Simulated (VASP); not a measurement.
# LaAg in VASP: further runs, part 3 of 4

VASP 6.6.1.

## (5) Electric field gradients, PBEsol (26.05 Å³/atom)

This run uses another cell than the first one, of 26.05 Å³/atom.

INCAR reads:

```
SYSTEM = LaAg
ALGO = Normal ; EDIFF = 1E-8
ENCUT = 520 ; GGA = PS
ISIF = 2 ; ISMEAR = -1
LASPH = .TRUE. ; LCHARG = .FALSE.
LEFG = .TRUE. ; LREAL = .FALSE.
LWAVE = .FALSE. ; NBANDS = 18
NELM = 80 ; PREC = Accurate
SIGMA = 0.08
```

KPOINTS reads:

```
k-points
0
G
  9 9 9
  0 0 0
```

POSCAR reads:

```
LaAg
1.0
    3.7347643403      0.0000000000      0.0000000000
    0.0000000000      3.7347643403      0.0000000000
    0.0000000000      0.0000000000      3.7347643403
La Ag
1 1
Direct
    0.5000000000      0.5000000000      0.5000000000
    0.0000000000      0.0000000000      0.0000000000
```

Potentials or basis: VASP PAW PBE potentials, release 64 (La, Ag).

The run is started by

```sh
cat potpaw_PBE.64/La/POTCAR potpaw_PBE.64/Ag/POTCAR > POTCAR
mpirun -np 1 vasp_std > vasp.out
```

OUTCAR:

```text
SYSTEM = LaAg
   EDIFF = 1E-8
   ENCUT = 520
   GGA = PS
   ISIF = 2
   ISMEAR = -1
   LASPH = .TRUE.
   LREAL = .FALSE.
   NELM = 80
   PREC = Accurate

 ion  position               nearest neighbor table
   1  0.500  0.500  0.500-   2 3.23   2 3.23   2 3.23   2 3.23   2 3.23   2 3.23   2 3.23   2 3.23

   2  0.000  0.000  0.000-   1 3.23   1 3.23   1 3.23   1 3.23   1 3.23   1 3.23   1 3.23   1 3.23

  LATTYP: Found a simple cubic cell.
 ALAT       =     3.7347643403

  Lattice vectors:

 A1 = (   3.7347643403,   0.0000000000,   0.0000000000)
 A2 = (   0.0000000000,   3.7347643403,   0.0000000000)
 A3 = (   0.0000000000,   0.0000000000,   3.7347643403)

Analysis of symmetry for initial positions (statically):
=====================================================================
 Subroutine PRICEL returns:
 Original cell was already a primitive cell.

 Routine SETGRP: Setting up the symmetry group for a
 simple cubic supercell.

 Subroutine GETGRP returns: Found 48 space group operations
 (whereof 48 operations were pure point group operations)
 out of a pool of 48 trial point group operations.

The static configuration has the point symmetry O_h .

Analysis of symmetry for dynamics (positions and initial velocities):
=====================================================================
 Subroutine PRICEL returns:
 Original cell was already a primitive cell.

 Routine SETGRP: Setting up the symmetry group for a
 simple cubic supercell.

 Subroutine GETGRP returns: Found 48 space group operations
 (whereof 48 operations were pure point group operations)
 out of a pool of 48 trial point group operations.

The dynamic configuration has the point symmetry O_h .

 Subroutine INISYM returns: Found 48 space group operations
 (whereof 48 operations are pure point group operations),
 and found     1 'primitive' translations

----------------------------------------------------------------------------------------

                                     Primitive cell

  volume of cell :      52.0942

  direct lattice vectors                    reciprocal lattice vectors
     3.734764340  0.000000000  0.000000000     0.267754511  0.000000000  0.000000000
     0.000000000  3.734764340  0.000000000     0.000000000  0.267754511  0.000000000
     0.000000000  0.000000000  3.734764340     0.000000000  0.000000000  0.267754511

  length of vectors
     3.734764340  3.734764340  3.734764340     0.267754511  0.267754511  0.267754511

  position of ions in fractional coordinates (direct lattice)
     0.500000000  0.500000000  0.500000000
     0.000000000  0.000000000  0.000000000

  ion indices of the primitive-cell ions
   primitive index   ion index
                 1           1
                 2           2

----------------------------------------------------------------------------------------

 KPOINTS: k-points

Automatic generation of k-mesh.
 Grid dimensions read from file:
 generate k-points for:    9    9    9
[... 64 lines left out ...]
   EDIFF  = 0.1E-07   stopping-criterion for ELM
   LREAL  =      F    real-space projection
   EDIFFG = 0.1E-06   stopping-criterion for IOM
   NSW    =      0    number of steps for IOM
   IBRION =     -1    ionic relax: 0-MD 1-quasi-New 2-CG
   NFREE  =      0    steps in history (QN), initial steepest desc. (CG)
   ISIF   =      2    stress and relaxation
   ISYM   =      2    0-nonsym 1-usesym 2-fastsym
   POTIM  = 0.5000    time-step for ionic-motion
   TEBEG  =    0.0;   TEEND  =   0.0 temperature during run
   PSTRESS=    0.0 pullay stress
   NELECT =      22.0000    total number of electrons
   NUPDOWN=      -1.0000    fix difference up-down
   EMIN   =  10.00;   EMAX   =-10.00  energy-range for DOS
   EFERMI =   0.00;   METHOD = LEGACY
   ISMEAR =    -1;   SIGMA  =   0.08  broadening in eV -4-tet -1-fermi 0-gaus
   EFERMI_NEDOS =   21; number of points for ismear=-14 and -15
   IALGO  =     38    algorithm
   IMIX   =      4    mixing-type and parameters
     AMIX     =   0.40;   BMIX     =  1.00
     AMIX_MAG =   1.60;   BMIX_MAG =  1.00
  volume/ion in A,a.u.               =      26.05       175.77
  Fermi-wavevector in a.u.,A,eV,Ry     =   1.228247  2.321051 20.525636  1.508592
  Thomas-Fermi vector in A             =   2.363180
   LORBIT       =      0    0 simple, 1 ext, 2 COOP (PROOUT), +10 PAW based schemes
   GGA     = PS    functional components
   LHFCALC =     F    Hartree Fock is set to
   AEXX    =    0.0000 exact exchange contribution
   IVDW    =     0    specifies the selected vdW correction
   LEPSILON=     F    determine dielectric tensor
   LRPA    =     F    only Hartree local field effects (RPA)
 non-spin polarized calculation
  energy-cutoff  :      520.00
  volume of cell :       52.09
 maximum number of plane-waves:      1418
 NGX is ok and might be reduce to    28
   NGX = 13   NGY = 13   NGZ = 13

 number of electron      21.9999988 magnetization

 Free energy of the ion-electron system (eV)
  ---------------------------------------------------
  ext. energy  EPLUGINS =         0.00000000
  ---------------------------------------------------
  free energy    TOTEN  =        -9.12762973 eV

  energy without entropy =       -9.08938394  energy(sigma->0) =       -9.10850684

 E-fermi :   8.4767     XC(G=0): -10.7507

 val. band max:        8.4184371601   @ k =   0.3333   0.0000   0.0000
 cond. band min:       8.4820936843   @ k =   0.4444   0.2222   0.2222
 fundamental gap:      0.0636565242
 Fermi energy:         8.4766717510

 k-point     1 :       0.0000    0.0000    0.0000
  band No.  band energies     occupation
      1     -24.4722      2.00000
      2      -7.8009      2.00000
      3      -7.8009      2.00000
      4      -7.8009      2.00000
      5       3.0699      2.00000
      6       3.0699      2.00000
[... 481 lines left out ...]
      5       3.3326      2.00000
      6       3.3497      2.00000
[... 10 lines left out ...]
     17      10.5541      0.00000
     18      10.6445      0.00000

 [... further k-points ...]
[... 5 lines left out ...]
  --------------------------------------------------------------------------------------
  -------------------------------------------------------------------------------------
  Total        0.2723243      0.2723243      0.2723243      0.0000000      0.0000000     -0.0000000
  in kB        8.3754364      8.3754364      8.3754364      0.0000000      0.0000000     -0.0000000
  external PRESSURE =       8.3754364 kB  Pullay stress =       0.0000000 kB

 VOLUME and BASIS-vectors are now :
 -----------------------------------------------------------------------------
  energy-cutoff  :      520.00
  volume of cell :       52.09
      direct lattice vectors                 reciprocal lattice vectors
     3.734764340  0.000000000  0.000000000     0.267754511  0.000000000  0.000000000
     0.000000000  3.734764340  0.000000000     0.000000000  0.267754511  0.000000000
     0.000000000  0.000000000  3.734764340     0.000000000  0.000000000  0.267754511

 POSITION                                       TOTAL-FORCE (eV/Angst)
 -----------------------------------------------------------------------------------
      1.86738      1.86738      1.86738         0.000000      0.000000      0.000000
      0.00000      0.00000      0.00000         0.000000      0.000000      0.000000
 -----------------------------------------------------------------------------------
    total drift:                               -0.000000      0.000000      0.000000

  FREE ENERGIE OF THE ION-ELECTRON SYSTEM (eV)
  ---------------------------------------------------
  free  energy   TOTEN  =        -9.1276297335 eV

  energy  without entropy=       -9.0893839413  energy(sigma->0) =       -9.10850684

 Electric field gradients (V/A^2)
---------------------------------------------------------------------
 ion       V_xx      V_yy      V_zz      V_xy      V_xz      V_yz
---------------------------------------------------------------------
   1       0.000    -0.000     0.000    -0.000    -0.000     0.000
   2       0.000     0.000     0.000    -0.000     0.000    -0.000
---------------------------------------------------------------------

 Electric field gradients after diagonalization (V/A^2)
 (convention: |V_zz| > |V_xx| > |V_yy|)
----------------------------------------------------------------------
 ion       V_xx      V_yy      V_zz     asymmetry (V_yy - V_xx)/ V_zz
----------------------------------------------------------------------
   1       0.000    -0.000     0.000      -0.647
   2       0.000     0.000     0.000      -0.093
----------------------------------------------------------------------

           NMR quadrupolar parameters

 Cq : quadrupolar parameter    Cq=e*Q*V_zz/h
 eta: asymmetry parameters     (V_yy - V_xx)/ V_zz
 Q  : nuclear electric quadrupole moment in mb (millibarn)
----------------------------------------------------------------------
 ion       Cq(MHz)       eta       Q (mb)
----------------------------------------------------------------------
   1       0.000      -0.647       1.000
   2       0.000      -0.093       1.000
----------------------------------------------------------------------
```

Wall time 38 s (1 thread of Intel Xeon Platinum 8488C (Sapphire Rapids), shared host); peak memory 0.18 GiB.

What came out:

```
Free energy                             : -9.1276 eV
Pressure                                : 0.8 GPa
Band gap on the k mesh                  : zero (bands 11 and 12 overlap by 2.23 eV)
Largest electric field gradient by atom : zero within the noise of the run
```

Levels at points of the mesh, in eV from the Fermi level:
| k point | band 9 | band 10 | band 11 | band 12 | band 13 | band 14 |
| --- | --- | --- | --- | --- | --- | --- |
| (0.00, 0.00, 0.00) | -4.71 | -4.71 | 0.20 | 0.20 | 1.78 | 1.78 |

Caveat: the PAW data sets were made with another functional, which shifts forces and pressure a little; spin-orbit coupling is left out, which moves the levels of the heavy elements.

(Part 3 of 4 ends here.)
